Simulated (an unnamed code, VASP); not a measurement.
# Cross-check of BiBrO between VASP and the unnamed code, part 2 of 2

Aim: how closely do two programs agree when they are given the same cell, functional and k mesh?

VASP 6.6.1 and the unnamed code.

So far: Starting point; VASP: band structure, PBE0.

The database entry behind the starting cell differs from later determinations by our own check (0.1 to 0.3 % short, probably kX units), so it need not match the best structure at ambient conditions.

## (3) the unnamed code: band structure, PBE0

Level of this step: the unnamed code beside VASP: Kohn-Sham DFT, plane waves, PBE0 (unnamed code).

The unnamed code runs on its default PAW (the set named soft_2) files.

The same cell, functional, mesh and smearing now go to the unnamed code, which takes its cutoff from its data sets.

File input.yaml:

```yaml
crystal:
  lattice:
    - [3.916, 0.0, 0.0]
    - [0.0, 3.916, 0.0]
    - [0.0, 0.0, 8.077]
  atoms:
    - { symbol: Bi, position: [0.0, 0.5, 0.154] }
    - { symbol: Bi, position: [0.5, 0.0, 0.846] }
    - { symbol: Br, position: [0.0, 0.5, 0.653] }
    - { symbol: Br, position: [0.5, 0.0, 0.347] }
    - { symbol: O, position: [0.0, 0.0, 0.0] }
    - { symbol: O, position: [0.5, 0.5, 0.0] }
hamiltonian:
  xc: pbe0
  pseudopotentials: { kind: paw }
kpoints:
  mp_grid: { grid: [4, 4, 2] }
  band_path:
    path:
      - [0.0, 0.0, 0.0]
      - [0.0, 0.4, 0.0]
      - [0.3, 0.5, 0.0]
      - [0.3, 0.3, 0.0]
      - [0.0, 0.0, 0.1]
      - [0.0, 0.0, 0.5]
      - [0.0, 0.4, 0.5]
      - [0.3, 0.5, 0.5]
      - [0.3, 0.3, 0.5]
      - [0.0, 0.5, 0.1]
      - [0.5, 0.5, 0.0]
      - [0.5, 0.5, 0.5]
    npoints: 1
scf:
  occupations: { method: gaussian, width: 0.02 }
  n_extra_bands: 9
output:
  forces: true
  stress: true
  eigenvalues: true
```

Command:

```
> dft run input.yaml --threads 4 --pin off --max-ram 9216MiB --backend cpu --events-out ev --progress --plain --runs-dir out
```

Numbers of over 12 decimals in the logs are rounded to 6 here.

The log of the run:

```text
Warning: output.stress: scf.convergence.dr2_threshold = 1e-7 eV (the SCF's general default) is looser than the 6e-10 eV advised for a printed stress (1e-10 eV for each atom of the cell: 6). What an SCF threshold leaves in a stress goes as its square root, and in the free energy as the threshold itself, and one threshold admits the most on a small cell: [figures from the program's tests cut] Set scf.convergence.dr2_threshold to 6e-10 eV or tighter. The threshold is an SCF's pass mark: one that does not reach it within its budget of iterations ends unconverged, or closes short of it on a stop that the run arms, and scf.convergence.dr2_threshold's page says what that costs each kind of run
Warning: output.stress: scf.exx.energy_threshold = 1e-6 eV is looser than the 6e-8 eV advised for a stress under a hybrid functional (1e-8 eV for each atom of the cell: 6). Every SCF of the exchange loop can meet its threshold on dr2 while the loop round them stops early: no threshold on dr2 bounds what that leaves in the stress. Set scf.exx.energy_threshold to 6e-8 eV or tighter. The threshold is the loop's pass mark: a loop that does not reach it within its budget of cycles ends unconverged, and scf.exx.energy_threshold's page has the law
scf.n_extra_bands = 9 over 28 filled bands (N_el = 56.0): the run solves 37 bands
Engine: dft, aarch64-unknown-linux-gnu
Pseudopotentials: kind: paw
Pseudopotential: Bi, paw, valence charge 15, recommended cutoff 420 eV (normal), Bi.paw
Pseudopotential: Br, paw, valence charge 7, recommended cutoff 420 eV (normal), Br.paw
Pseudopotential: O, paw, valence charge 6, recommended cutoff 420 eV (normal), O.paw
Functional definition: PBE0
  parameter a = 0.25
  parameter kappa = 0.804
  parameter beta = 0.066725
  exchange = (1 - a)*pbe_x(kappa = kappa, mu = beta*pi^2/3) + a*exact_x
  correlation = pbe_c(beta = beta)
Crystal: 6 atoms, lattice volume = 123.861 Å³
Basis set: ecut = 420 eV, 2419 PW (Γ), exchange–correlation on 54×54×108 points (8 copies of the dense FFT grid, shifted against one another)
Bands: 37, of which v1, the nominal top of the filled ones, is band 28 counted from 1 (27 counted from 0)
Symmetry: 16 space group operations
Space group: P4/nmm (ITA 129), of the structure as read, at distance tolerance 5.0e-5 Å
k-points: 12 of 32
Non-local potential: Bi, projectors of the file, l = 0: 2, l = 1: 2, l = 2: 2, l = 3: 2
Non-local potential: Br, projectors of the file, l = 0: 2, l = 1: 2, l = 2: 2
Non-local potential: O, projectors of the file, l = 0: 2, l = 1: 2, l = 2: 1
PAW form: soft (Blöchl's): semilocal exchange-correlation on the pseudo side does not see the compensation charge
PAW frozen core: Bi, regenerated for the run's functional, and the local potential with it (the file was generated under x = pbe(κ = 0.804, μ = 0.219515), c = pbe(β = 0.066725))
PAW frozen core: Br, regenerated for the run's functional, and the local potential with it (the file was generated under x = pbe(κ = 0.804, μ = 0.219515), c = pbe(β = 0.066725))
PAW frozen core: O, regenerated for the run's functional, and the local potential with it (the file was generated under x = pbe(κ = 0.804, μ = 0.219515), c = pbe(β = 0.066725))
PAW one-centre angular grid: Bi, 590 points (default); XC on 64 Gauss nodes
PAW one-centre angular grid: Br, 110 points (default); XC on 64 Gauss nodes
PAW one-centre angular grid: O, 110 points (default); XC on 64 Gauss nodes
Initial density: superposition of atomic densities (neutral atoms: chi_scale 0, normalization atom), corrected by the library's trained network
Initial wavefunctions: pseudopotential atomic-orbital guess
Functional: x = pbe(κ = 0.804, μ = 0.219515), c = pbe(β = 0.066725), warm-up for x = 0.75 pbe(κ = 0.804, μ = 0.219515) + 0.25 exact, c = pbe(β = 0.066725)
SCF iter   1: F=—  HF=-31495.987814 eV  |F-HF|=—  |Δ(HF+E_count)|=         —  Δρ=1.98e-3  dr2=8.89e-3  ethr=1.77e-3  ⟨swp⟩=14.4  Hψ=2115  notcnv=0
preconditioner: auto → none  [insulator: Δε(μ)=2.255 eV  Ē_g=17.936 eV  σ=0.020 eV  W_gap=1.00  n_scr=30 (ndim 8)  ℏωp=25.0 eV  f_vac=0.002  D(μ)=0.00/eV (n_scr^D=0)]
SCF iter   2: F=—  HF=-31495.990004 eV  |F-HF|=—  |Δ(HF+E_count)|=   2.19e-3  Δρ=8.62e-4  dr2=1.08e-3  ethr=1.59e-5  ⟨swp⟩=6.2  Hψ=1408  notcnv=0  defer=10
SCF iter   3: F=-31495.990201 eV  HF=-31495.990271 eV  |F-HF|=7.03e-5  |Δ(HF+E_count)|=   2.68e-4  Δρ=2.09e-4  dr2=1.18e-4  ethr=1.93e-6  ⟨swp⟩=3.4  Hψ=987  notcnv=0  defer=4
SCF 1 stopped early in 3 iterations: F = -31495.990201 eV  dr2 = 1.18e-4
  greatest PAW one-centre occupation: 0.991 electrons in one spin orbital (limit 2), on the Bi atom at site 1 (counted from 0), in its partial waves of l = 2
Initial density: handed on by an earlier stage of this run
Initial wavefunctions: those handed on with the density
Functional: x = 0.75 pbe(κ = 0.804, μ = 0.219515) + 0.25 exact, c = pbe(β = 0.066725)
Frozen-core exchange: fock
SCF iter   1: F=—  HF=-31500.263846 eV  |F-HF|=—  |Δ(HF+E_count)|=         —  Δρ=7.06e-3  dr2=7.24e-2  ethr=2.11e-6  ⟨swp⟩=8.4  Hψ=2237  notcnv=0
preconditioner: auto → none  [insulator: Δε(μ)=3.908 eV  Ē_g=20.787 eV  σ=0.020 eV  W_gap=1.00  n_scr=30 (ndim 8)  ℏωp=25.0 eV  f_vac=0.003  D(μ)=0.00/eV (n_scr^D=0)]
SCF iter   2: F=—  HF=-31500.244020 eV  |F-HF|=—  |Δ(HF+E_count)|=   1.98e-2  Δρ=4.87e-3  dr2=2.14e-2  ethr=2.11e-6  ⟨swp⟩=4.5  Hψ=1605  notcnv=0
SCF iter   3: F=—  HF=-31500.241031 eV  |F-HF|=—  |Δ(HF+E_count)|=   2.99e-3  Δρ=1.94e-3  dr2=1.31e-2  ethr=2.11e-6  ⟨swp⟩=4.2  Hψ=1467  notcnv=0
SCF iter   4: F=—  HF=-31500.266595 eV  |F-HF|=—  |Δ(HF+E_count)|=   2.56e-2  Δρ=1.46e-3  dr2=3.98e-3  ethr=2.11e-6  ⟨swp⟩=4.2  Hψ=1622  notcnv=0
iter 5 solved again at ethr=6.46e-8 eV; its pass at ethr=2.11e-6 eV (dr2=3.62e-5 eV) is discarded
SCF iter   5: F=—  HF=-31500.265493 eV  |F-HF|=—  |Δ(HF+E_count)|=   1.10e-3  Δρ=2.02e-4  dr2=1.63e-4  ethr=6.46e-8  ⟨swp⟩=3.0  Hψ=2077  notcnv=0
SCF iter   6: F=—  HF=-31500.266269 eV  |F-HF|=—  |Δ(HF+E_count)|=   7.76e-4  Δρ=3.91e-4  dr2=3.08e-4  ethr=6.46e-8  ⟨swp⟩=4.2  Hψ=1380  notcnv=0
SCF iter   7: F=-31500.266206 eV  HF=-31500.266207 eV  |F-HF|=1.40e-6  |Δ(HF+E_count)|=   6.13e-5  Δρ=4.60e-5  dr2=5.28e-6  ethr=6.46e-8  ⟨swp⟩=3.4  Hψ=1097  notcnv=0
SCF 2 stopped early in 7 iterations: F = -31500.266206 eV  dr2 = 5.28e-6
  Residual-converged pass: ⟨swp⟩=4.9  Hψ=1436  notcnv=0  max |occ|·‖R‖ = 6.3e-6 eV (tolerance 6.7e-6 eV)  dr2=5.31e-6  dr2_onsite=4.37e-7  max |Δocc| = 0.0e0
hybrid outer 1: dexx = +3.161e-2 eV, tail = 8.80e-5 eV
Frozen-core exchange: fock
SCF iter   1: F=—  HF=-31500.266146 eV  |F-HF|=—  |Δ(HF+E_count)|=         —  Δρ=7.75e-5  dr2=1.35e-5  ethr=7.86e-7  ⟨swp⟩=4.4  Hψ=990  notcnv=0
preconditioner: auto → none  [insulator: Δε(μ)=3.875 eV  Ē_g=20.821 eV  σ=0.020 eV  W_gap=1.00  n_scr=30 (ndim 8)  ℏωp=25.0 eV  f_vac=0.003  D(μ)=0.00/eV (n_scr^D=0)]
SCF iter   2: F=—  HF=-31500.266146 eV  |F-HF|=—  |Δ(HF+E_count)|=   8.02e-8  Δρ=2.36e-5  dr2=5.66e-7  ethr=2.03e-8  ⟨swp⟩=3.9  Hψ=1069  notcnv=0
SCF iter   3: F=—  HF=-31500.266147 eV  |F-HF|=—  |Δ(HF+E_count)|=   1.32e-6  Δρ=1.37e-5  dr2=3.84e-7  ethr=5.81e-10  ⟨swp⟩=4.5  Hψ=1297  notcnv=0
SCF iter   4: F=—  HF=-31500.266147 eV  |F-HF|=—  |Δ(HF+E_count)|=   7.16e-8  Δρ=2.44e-6  dr2=1.41e-8  ethr=5.81e-10  ⟨swp⟩=2.4  Hψ=794  notcnv=0
SCF iter   5: F=—  HF=-31500.266147 eV  |F-HF|=—  |Δ(HF+E_count)|=   3.54e-8  Δρ=2.48e-6  dr2=1.38e-8  ethr=1.16e-11  ⟨swp⟩=4.8  Hψ=1479  notcnv=0
SCF iter   6: F=-31500.266147 eV  HF=-31500.266147 eV  |F-HF|=3.64e-11  |Δ(HF+E_count)|=   3.06e-9  Δρ=3.34e-7  dr2=1.89e-10  ethr=1.16e-11  ⟨swp⟩=3.0  Hψ=903  notcnv=0
SCF 3 converged in 6 iterations: F = -31500.266147 eV  dr2 = 1.89e-10
  Residual-converged pass: ⟨swp⟩=4.0  Hψ=1151  notcnv=0  max |occ|·‖R‖ = 7.4e-7 eV (tolerance 7.7e-7 eV)  dr2=1.98e-10  dr2_onsite=2.11e-11  max |Δocc| = 0.0e0
hybrid outer 2: dexx = +1.671e-6 eV, tail = 3.38e-8 eV, Δε = 3.89e-3 eV (about 8.86e-5 eV left of the loop's levels), ΔF = 7.11e-3 eV/Å (tail 7.71e-4)
NSCF: frozen V_eff on 12 k-points
hybrid SCF converged: 2 outer / 13 inner (+3 warm-up), last move |dexx| = 1.67e-6 eV, tail = 3.38e-8 eV
Stability not checked: this state was not tested for a lower state beside it, because the functional holds exact exchange (a hybrid, or Hartree-Fock), whose exchange loop this test does not read (fock_operator; see scf.lower_state_search)
Free energy (F): -31500.266148 eV
Frozen-core exchange: fock
Harris-Foulkes:  -31500.266148 eV  (|F-HF|=3.64e-11)
Internal energy: -31500.266148 eV  (E = F + TS)
E sigma→0 (E₀):  -31500.266148 eV
Fermi energy:    8.401322 eV
--- Per-component energies (eV) ---
  E_band       = -341.726894
  E_kinetic    = 1218.478377
  E_local      = -5438.986041  (includes V_loc(G=0)·N_el)
  E_nonlocal   = 1366.835021
  E_hartree    = 1993.612438
  E_xc         = -753.786238
  E_vxc        = -530.264948  (∫ρ·V_xc dr)
  E_exx        = -158.145490  (= α·E_x^exact, valence–valence)
  E_paw        = -26211.485737  (= ΣΔE_a)
  E_vpaw       = -628.726923  (= ΣTr[D̂ρ^β])
  E_aug_tail   = 0.004015  (compensation charges beyond the density's cutoff)
  E_ewald      = -3516.430001
  E_core_change = -0.362492  (= ΣΔE_core)
  E_smearing   = -0.000000  (= −TS)
  E_closure    = 0.000000  (closes the sum)
  Σ components = -31500.266148   (vs F -31500.266148, Δ=0.00e0)
--- Forces (eV/Å), atoms counted from 1 ---
  atom   1  Bi    -0.00000000     0.00000000    -0.12816609
  atom   2  Bi     0.00000000     0.00000000     0.12816609
  atom   3  Br    -0.00000000     0.00000000     0.14429955
  atom   4  Br     0.00000000     0.00000000    -0.14429955
  atom   5  O      0.00000000     0.00000000    -0.00000000
  atom   6  O     -0.00000000     0.00000000     0.00000000
  max |Σ_I F_I| component: 5.55e-17 eV/Å
--- Stress (GPa, compression-positive) ---
        0.441031       0.000000      -0.000000
        0.000000       0.441031       0.000000
       -0.000000       0.000000       0.745787
  P = ⅓ Tr σ = 0.5426 GPa (5.426 kbar)
--- Band table (eV; the first three rows and the last of 12) ---
  k-point 0: bands = [... 24 lower, 5.3412, 5.6558, 5.6558, 5.8569, 10.5848, 11.5213, 13.3257, 13.3257, ... 5 higher]
  k-point 1: bands = [... 24 lower, 5.3752, 5.9716, 5.9716, 6.3797, 10.3384, 10.7687, 13.1440, 13.1440, ... 5 higher]
  k-point 2: bands = [... 24 lower, 5.8196, 6.0047, 6.0788, 6.4070, 12.2439, 12.5389, 12.5459, 13.0614, ... 5 higher]
  k-point 11: bands = [... 24 lower, 5.1194, 5.1194, 5.2449, 5.2449, 12.3031, 12.3031, 13.8041, 13.8041, ... 5 higher]
```

Elapsed: 1.7 min, on 4 threads of Arm Neoverse N1, shared host; peak memory 1.6 GiB.

## (4) Comparison

Known differences besides the potentials themselves: exact exchange at q = 0 is treated differently, which shows on coarse meshes; VASP keeps PBE cores, the unnamed code makes them for the functional; the cutoff is 420 eV in the unnamed code and 520 eV in VASP; VASP takes a coarser grid for exact exchange (PRECFOCK = Fast). Total energies have different zeros and are not compared.

Both answers:

```csv
quantity,unnamed code,VASP,difference
gap over the path points (eV),3.708,3.724,-0.016
```

Forces (eV/Å; atoms numbered as in POSCAR):

```csv
atom,"unnamed code x, y, z","VASP x, y, z"
Bi1,"0.000, 0.000, -0.128","0.000, 0.000, -0.062"
Bi2,"0.000, 0.000, 0.128","0.000, 0.000, 0.062"
Br3,"0.000, 0.000, 0.144","0.000, 0.000, 0.145"
Br4,"0.000, 0.000, -0.144","0.000, 0.000, -0.145"
O5,"0.000, 0.000, 0.000","0.000, 0.000, 0.000"
O6,"0.000, 0.000, 0.000","0.000, 0.000, 0.000"
```

Levels at points of the path, from each program's valence-band top (eV; 4 filled, then empty):

```csv
k (reciprocal lattice),unnamed code,VASP
0.000 0.000 0.000,-1.29 -0.97 -0.97 -0.77 3.95 4.89 6.70,-1.29 -0.98 -0.98 -0.78 3.96 4.89 6.71
0.000 0.400 0.000,-0.85 -0.70 -0.32 -0.11 5.80 6.33 6.38,-0.85 -0.71 -0.31 -0.11 5.81 6.34 6.40
0.300 0.500 0.000,-1.30 -1.30 -1.17 -1.17 5.47 5.47 6.79,-1.29 -1.29 -1.16 -1.16 5.48 5.48 6.79
0.300 0.300 0.000,-1.23 -1.00 -0.82 -0.71 5.17 6.14 6.31,-1.23 -1.00 -0.82 -0.71 5.19 6.16 6.32
0.000 0.000 0.100,-1.33 -0.93 -0.93 -0.72 3.92 4.82 6.68,-1.33 -0.93 -0.93 -0.73 3.93 4.83 6.70
0.000 0.000 0.500,-1.25 -0.66 -0.66 -0.25 3.71 4.14 6.51,-1.24 -0.66 -0.66 -0.25 3.72 4.13 6.53
0.000 0.400 0.500,-0.93 -0.63 -0.53 0.00 5.76 6.15 6.53,-0.94 -0.63 -0.53 0.00 5.78 6.16 6.56
0.300 0.500 0.500,-1.54 -1.54 -0.87 -0.87 5.30 5.30 7.29,-1.54 -1.54 -0.86 -0.86 5.31 5.31 7.30
0.300 0.300 0.500,-1.61 -1.48 -0.71 -0.36 4.51 6.36 6.64,-1.61 -1.48 -0.71 -0.36 4.52 6.37 6.65
0.000 0.500 0.100,-0.73 -0.73 -0.19 -0.19 6.00 6.00 6.61,-0.74 -0.74 -0.18 -0.18 6.01 6.01 6.63
```

The forces differ by 22 meV/Å r.m.s., which is 41.7 % of the r.m.s. force of 0.05 eV/Å (both taken over all components). Among the levels compared at these points, filled levels agree within 18 meV and empty ones within 22 meV.

## (5) Further runs

Further runs change the set-up of one program: the unnamed code's method, potentials or start, or VASP's data sets, cutoff or form of LDA. The table gives the unnamed code less VASP for each quantity, since a change that brings one quantity closer may part another.

| run | r.m.s. force difference (meV/Å) | gap over the path points (eV) |
| --- | --- | --- |
| as above | 22 | -0.016 |
| cores kept as stored | 20 | -0.011 |

The further unnamed-code run took 1.8 min on 4 threads of Arm Neoverse N1, shared host.

## (6) What came out

```
r.m.s. force difference (band structure, PBE0) : 22 meV/Å
```

The r.m.s. force difference is 22 meV/Å (band structure, PBE0), beyond the 12 meV/Å picked in this series as the mark of a large difference. Band structure, PBE0, cores kept as stored: the difference in gap over the path points goes from -0.016 to -0.011 eV. 2 further runs of this series are not shown here. How closely two codes agree says nothing of how well the functional describes the real material.

[Lines on the potential files, build, host, timing and source positions are cut from VASP's logs without a mark.]

[Logs are printed without paths, hosts, clocks, repeated set-up lines and the standing remarks that a program may print on its own settings, such as how far it seeks lower states.]

[Hosts, paths, dates, database ids (printed as entryN), source tags and the programs' standing remarks are cut or masked in the printed files.]
